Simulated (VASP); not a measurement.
# KLuS2 (P1) in VASP: single point with r2SCAN

Aim: the single point of KLuS2 with r2SCAN.

Everything below comes from runs of VASP 6.6.1. Logs are shortened: lines on timing, memory, paths and dates and some standing lists are left out, and cuts for length are marked.

### Step 1. The cell of the first run

The typed cell holds 4 atoms: a = 7.648 Å, b = 7.648 Å, c = 7.648 Å, α = 29.94°, β = 29.94°, γ = 29.94°.

### Step 2. Single point, r2SCAN

Contents of POSCAR:

```
KLuS2
1.0
    1.9757148944      1.1406795261      7.2995236262
   -1.9757148944      1.1406795261      7.2995236262
    0.0000000000     -2.2813590523      7.2995236262
K Lu S
1 1 2
Direct
   -0.0040092716      0.0116326614      0.0007472934
    0.5043355427      0.4980988129      0.4969688329
    0.2355750639      0.2208446997      0.2382324164
    0.7652369069      0.7617586723      0.7754454924
```

Contents of INCAR.step1:

```
PREC     = Accurate       # precision mode
ENCUT    = 520            # plane-wave cutoff, eV
ISMEAR   = -1             # smearing method
SIGMA    = 0.02           # smearing width, eV
LREAL    = F              # projectors in reciprocal space
LASPH    = T              # aspherical terms in the spheres
NELM     = 100            # most SCF steps
NBANDS   = 31             # bands
GGA      = PE             # functional
ALGO     = Normal         # electronic algorithm
EDIFF    = 1E-4           # SCF threshold, eV
LWAVE    = T              # write WAVECAR
LCHARG   = F              # write CHGCAR
```

Contents of INCAR.step2:

```
PREC     = Accurate       # precision mode
ENCUT    = 520            # plane-wave cutoff, eV
EDIFF    = 1E-7           # SCF threshold, eV
ISMEAR   = -1             # smearing method
SIGMA    = 0.02           # smearing width, eV
LREAL    = F              # projectors in reciprocal space
LASPH    = T              # aspherical terms in the spheres
NELM     = 100            # most SCF steps
ALGO     = Normal         # electronic algorithm
ISIF     = 2              # what is computed and relaxed
LWAVE    = F              # write WAVECAR
LCHARG   = F              # write CHGCAR
METAGGA  = R2SCAN         # meta-GGA
LMIXTAU  = T            
NBANDS   = 31             # bands
ISTART   = 1
```

Contents of KPOINTS:

```
Automatic mesh
0
Gamma
  4 4 4
```

Potentials or basis: VASP PAW PBE potentials, release 64 (K_sv, Lu, S).

On the command line:

```console
$ cat potpaw_PBE.64/K_sv/POTCAR potpaw_PBE.64/Lu/POTCAR potpaw_PBE.64/S/POTCAR > POTCAR
$ cp INCAR.step1 INCAR
$ mpirun -np 1 vasp_std > vasp.out
$ cp INCAR.step2 INCAR
$ mpirun -np 1 vasp_std > vasp.out
```

OUTCAR:

```text
PREC = Accurate
   ENCUT = 520
   EDIFF = 1E-7
   ISMEAR = -1
   LREAL = F
   LASPH = T
   NELM = 100
   ISIF = 2
   METAGGA = R2SCAN
   ISTART = 1

 ion  position               nearest neighbor table
   1  0.996  0.012  0.001-   4 3.10   4 3.14   4 3.16   3 3.21   3 3.21   3 3.28
   2  0.504  0.498  0.497-   3 2.66   4 2.67   3 2.69   4 2.71   4 2.72   3 2.72
   3  0.236  0.221  0.238-   2 2.66   2 2.69   2 2.72   1 3.21   1 3.21   1 3.28
   4  0.765  0.762  0.775-   2 2.67   2 2.71   2 2.72   1 3.10   1 3.14   1 3.16

  LATTYP: Found a trigonal (rhomboedric) cell.
 ALAT       =     7.6477215100
 COS(alpha) =     0.8665205484

  Lattice vectors:

 A1 = (   1.9757148944,   1.1406795261,   7.2995236262)
 A2 = (  -1.9757148944,   1.1406795261,   7.2995236262)
 A3 = (   0.0000000000,  -2.2813590523,   7.2995236262)

Analysis of symmetry for initial positions (statically):
=====================================================================
 Subroutine PRICEL returns:
 Original cell was already a primitive cell.

 Routine SETGRP: Setting up the symmetry group for a
 trigonal (rhombohedral) supercell.

 Subroutine GETGRP returns: Found  1 space group operations
 (whereof  1 operations were pure point group operations)
 out of a pool of 12 trial point group operations.

The static configuration has the point symmetry C_1 .

Analysis of symmetry for dynamics (positions and initial velocities):
=====================================================================
 Subroutine PRICEL returns:
 Original cell was already a primitive cell.

 Routine SETGRP: Setting up the symmetry group for a
 trigonal (rhombohedral) supercell.

 Subroutine GETGRP returns: Found  1 space group operations
 (whereof  1 operations were pure point group operations)
 out of a pool of 12 trial point group operations.

The dynamic configuration has the point symmetry C_1 .

 Subroutine INISYM returns: Found  1 space group operations
 (whereof  1 operations are pure point group operations),
 and found     1 'primitive' translations

----------------------------------------------------------------------------------------

                                     Primitive cell

  volume of cell :      98.7038

  direct lattice vectors                    reciprocal lattice vectors
     1.975714894  1.140679526  7.299523626     0.253072952  0.146111737  0.045665080
    -1.975714894  1.140679526  7.299523626    -0.253072952  0.146111737  0.045665080
     0.000000000 -2.281359052  7.299523626     0.000000000 -0.292223474  0.045665080

  length of vectors
     7.647721510  7.647721510  7.647721510     0.295769941  0.295769941  0.295769941

  position of ions in fractional coordinates (direct lattice)
     0.995990728  0.011632661  0.000747293
     0.504335543  0.498098813  0.496968833
     0.235575064  0.220844700  0.238232416
     0.765236907  0.761758672  0.775445492

  ion indices of the primitive-cell ions
   primitive index   ion index
                 1           1
                 2           2
                 3           3
                 4           4

----------------------------------------------------------------------------------------

 KPOINTS: Automatic mesh

Automatic generation of k-mesh.
 Grid dimensions read from file:
 generate k-points for:    4    4    4

 Generating k-lattice:

  Cartesian coordinates                     Fractional coordinates (reciprocal lattice)
     0.063268238  0.036527934  0.011416270     0.250000000  0.000000000  0.000000000
    -0.063268238  0.036527934  0.011416270     0.000000000  0.250000000  0.000000000
     0.000000000 -0.073055868  0.011416270     0.000000000  0.000000000  0.250000000

  Length of vectors
     0.073942485  0.073942485  0.073942485

  Shift w.r.t. Gamma in fractional coordinates (k-lattice)
     0.000000000  0.000000000  0.000000000

 Subroutine IBZKPT returns following result:
 ===========================================

 Found     36 irreducible k-points:

 Following reciprocal coordinates:
            Coordinates               Weight
  0.000000  0.000000  0.000000      1.000000
  0.250000  0.000000  0.000000      2.000000
  0.000000  0.250000  0.000000      2.000000
 -0.000000 -0.000000  0.250000      2.000000
  0.500000  0.000000  0.000000      1.000000
  0.000000  0.500000  0.000000      1.000000
[... 16 lines left out ...]
  0.250000  0.250000  0.250000      2.000000
  0.500000  0.250000  0.250000      2.000000
 [... further k-points ...]
   k-points           NKPTS =     36   k-points in BZ     NKDIM =     36   number of bands    NBANDS=     31
   number of dos      NEDOS =    301   number of ions     NIONS =      4
   total plane-waves  NPLWV = 216000
   dimension x,y,z NGX =    60 NGY =   60 NGZ =   60
   dimension x,y,z NGXF=   120 NGYF=  120 NGZF=  120
   ions per type =               1   1   2
   NGX,Y,Z   is equivalent  to a cutoff of  13.04, 13.04, 13.04 a.u.
   NGXF,Y,Z  is equivalent  to a cutoff of  26.09, 26.09, 26.09 a.u.
 SYSTEM =  unknown system
   PREC   = accura    normal or accurate (medium, high low for compatibility)
   ISTART =      1    job   : 0-new  1-cont  2-samecut
   ICHARG =      0    charge: 1-file 2-atom 10-const
   ISPIN  =      1    spin polarized calculation?
   LNONCOLLINEAR =      F non collinear calculations
   LSORBIT =      F    spin-orbit coupling
   LASPH  =      T    aspherical Exc in radial PAW
   ENCUT  =  520.0 eV  38.22 Ry    6.18 a.u.  14.22 14.22 14.22*2*pi/ulx,y,z
   NELM   =    100;   NELMIN=  2; NELMDL=  0     # of ELM steps
   EDIFF  = 0.1E-06   stopping-criterion for ELM
   LREAL  =      F    real-space projection
   EDIFFG = 0.1E-05   stopping-criterion for IOM
   NSW    =      0    number of steps for IOM
   IBRION =     -1    ionic relax: 0-MD 1-quasi-New 2-CG
   NFREE  =      0    steps in history (QN), initial steepest desc. (CG)
   ISIF   =      2    stress and relaxation
   ISYM   =      2    0-nonsym 1-usesym 2-fastsym
   POTIM  = 0.5000    time-step for ionic-motion
   TEBEG  =    0.0;   TEEND  =   0.0 temperature during run
   PSTRESS=    0.0 pullay stress
   NELECT =      46.0000    total number of electrons
   NUPDOWN=      -1.0000    fix difference up-down
   EMIN   =  10.00;   EMAX   =-10.00  energy-range for DOS
   EFERMI =   0.00;   METHOD = LEGACY
   ISMEAR =    -1;   SIGMA  =   0.02  broadening in eV -4-tet -1-fermi 0-gaus
   EFERMI_NEDOS =   21; number of points for ismear=-14 and -15
   IALGO  =     38    algorithm
   IMIX   =      4    mixing-type and parameters
     AMIX     =   0.40;   BMIX     =  1.00
     AMIX_MAG =   1.60;   BMIX_MAG =  1.00
  volume/ion in A,a.u.               =      24.68       166.52
  Fermi-wavevector in a.u.,A,eV,Ry     =   1.269257  2.398548 21.919165  1.611013
  Thomas-Fermi vector in A             =   2.402308
   LORBIT       =      0    0 simple, 1 ext, 2 COOP (PROOUT), +10 PAW based schemes
   METAGGA = R2SCAN    functional components
   LHFCALC =     F    Hartree Fock is set to
   AEXX    =    0.0000 exact exchange contribution
   IVDW    =     0    specifies the selected vdW correction
   LEPSILON=     F    determine dielectric tensor
   LRPA    =     F    only Hartree local field effects (RPA)
 non-spin polarized calculation
  energy-cutoff  :      520.00
  volume of cell :       98.70
 maximum number of plane-waves:      2698
 NGX is ok and might be reduce to    60
   NGX = 29   NGY = 29   NGZ = 29

 number of electron      46.0000004 magnetization

 Free energy of the ion-electron system (eV)
  ---------------------------------------------------
  ext. energy  EPLUGINS =         0.00000000
  ---------------------------------------------------
  free energy    TOTEN  =       -68.60457949 eV

  energy without entropy =      -68.60457949  energy(sigma->0) =      -68.60457949

 E-fermi :   2.0700     XC(G=0):  -9.8377

 val. band max:        1.5058799369   @ k =   0.0000   0.0000   0.0000
 cond. band min:       4.2263951935   @ k =   0.5000   0.0000   0.5000
 fundamental gap:      2.7205152566
 Fermi energy:         2.0699552332

 k-point     1 :       0.0000    0.0000    0.0000
  band No.  band energies     occupation
      1     -55.0169      2.00000
      2     -28.8704      2.00000
      3     -25.0997      2.00000
      4     -24.9763      2.00000
      5     -24.9729      2.00000
      6     -11.7874      2.00000
[... 23 lines left out ...]
     30       7.8575      0.00000
     31       9.0333      0.00000

 k-point     2 :       0.2500    0.0000    0.0000
  band No.  band energies     occupation
      1     -55.0153      2.00000
      2     -28.8571      2.00000
      3     -25.0853      2.00000
      4     -25.0430      2.00000
      5     -24.9875      2.00000
      6     -11.7514      2.00000
[... 23 lines left out ...]
     30       8.2790      0.00000
     31       9.5265      0.00000

 k-point     3 :       0.0000    0.2500    0.0000
  band No.  band energies     occupation
      1     -55.0153      2.00000
      2     -28.8571      2.00000
      3     -25.0852      2.00000
      4     -25.0406      2.00000
      5     -24.9905      2.00000
      6     -11.7532      2.00000
[... 23 lines left out ...]
     30       8.2265      0.00000
     31       9.5155      0.00000

 k-point     4 :      -0.0000   -0.0000    0.2500
  band No.  band energies     occupation
      1     -55.0153      2.00000
      2     -28.8572      2.00000
      3     -25.0852      2.00000
      4     -25.0419      2.00000
      5     -24.9890      2.00000
      6     -11.7511      2.00000
[... 23 lines left out ...]
     30       8.2196      0.00000
     31       9.5236      0.00000

 k-point     5 :       0.5000    0.0000    0.0000
  band No.  band energies     occupation
      1     -55.0136      2.00000
      2     -28.8438      2.00000
      3     -25.1100      2.00000
      4     -25.0693      2.00000
      5     -25.0019      2.00000
      6     -11.9172      2.00000
[... 23 lines left out ...]
     30       9.1080      0.00000
     31       9.5595      0.00000
[... 542 lines left out ...]
     30       8.9746      0.00000
     31       9.6509      0.00000

 k-point    22 :       0.0000    0.5000    0.5000
  band No.  band energies     occupation
      1     -55.0136      2.00000
      2     -28.8438      2.00000
      3     -25.1101      2.00000
      4     -25.0693      2.00000
      5     -25.0019      2.00000
      6     -11.9065      2.00000
[... 23 lines left out ...]
     30       8.9609      0.00000
     31       9.6668      0.00000

 k-point    23 :       0.2500    0.2500    0.2500
  band No.  band energies     occupation
      1     -55.0169      2.00000
      2     -28.8704      2.00000
      3     -25.0996      2.00000
      4     -24.9763      2.00000
      5     -24.9729      2.00000
      6     -11.8502      2.00000
[... 23 lines left out ...]
     30       8.1323      0.00000
     31       9.0076      0.00000

 k-point    24 :       0.5000    0.2500    0.2500
  band No.  band energies     occupation
      1     -55.0153      2.00000
      2     -28.8572      2.00000
      3     -25.0852      2.00000
      4     -25.0430      2.00000
      5     -24.9875      2.00000
      6     -11.7467      2.00000
[... 23 lines left out ...]
     30       8.7273      0.00000
     31       8.9253      0.00000

 [... further k-points ...]
[... 5 lines left out ...]
  --------------------------------------------------------------------------------------
  -------------------------------------------------------------------------------------
  Total        0.5275272      0.5210113      0.5143554     -0.0613384     -0.0133863     -0.1802593
  in kB        8.5629178      8.4571505      8.3491099     -0.9956567     -0.2172884     -2.9260015
  external PRESSURE =       8.4563927 kB  Pullay stress =       0.0000000 kB

 VOLUME and BASIS-vectors are now :
 -----------------------------------------------------------------------------
  energy-cutoff  :      520.00
  volume of cell :       98.70
      direct lattice vectors                 reciprocal lattice vectors
     1.975714894  1.140679526  7.299523626     0.253072952  0.146111737  0.045665080
    -1.975714894  1.140679526  7.299523626    -0.253072952  0.146111737  0.045665080
     0.000000000 -2.281359052  7.299523626     0.000000000 -0.292223474  0.045665080

 POSITION                                       TOTAL-FORCE (eV/Angst)
 -----------------------------------------------------------------------------------
      1.94481      1.14767      7.36063         0.069738     -0.044060     -0.220017
      0.01232      0.00969     10.94493         0.032231     -0.178841      0.096612
      0.02910     -0.02287      5.07063        -0.111727      0.090272      0.321089
      0.00687     -0.02726     16.80672         0.009758      0.132629     -0.197684
 -----------------------------------------------------------------------------------
    total drift:                                0.000357     -0.000007     -0.011287

  FREE ENERGIE OF THE ION-ELECTRON SYSTEM (eV)
  ---------------------------------------------------
  free  energy   TOTEN  =       -68.6045794856 eV

  energy  without entropy=      -68.6045794856  energy(sigma->0) =      -68.60457949
```

It took 20 min on 1 thread of Intel Xeon Platinum 8488C (Sapphire Rapids), shared host; peak memory 0.64 GiB.

What came out:

```yaml
Free_energy: -68.6046 eV
Pressure: 0.8 GPa
Largest_force: 0.352 eV/Å
Band_gap_on_the_k_mesh: 2.72 eV (least direct gap 3.61 eV)
```

Forces in eV/Å, atoms in the order of the input:
```
K    0.070 -0.044 -0.220
Lu   0.032 -0.179  0.097
S   -0.112  0.090  0.321
S    0.010  0.133 -0.198
```

Caveat: the k points lie up to 0.46 Å⁻¹ apart; the atoms stand as in a frame of molecular dynamics; the PAW data sets were made with another functional, which shifts forces and pressure a little; spin-orbit coupling is left out, which moves the levels of the heavy elements.
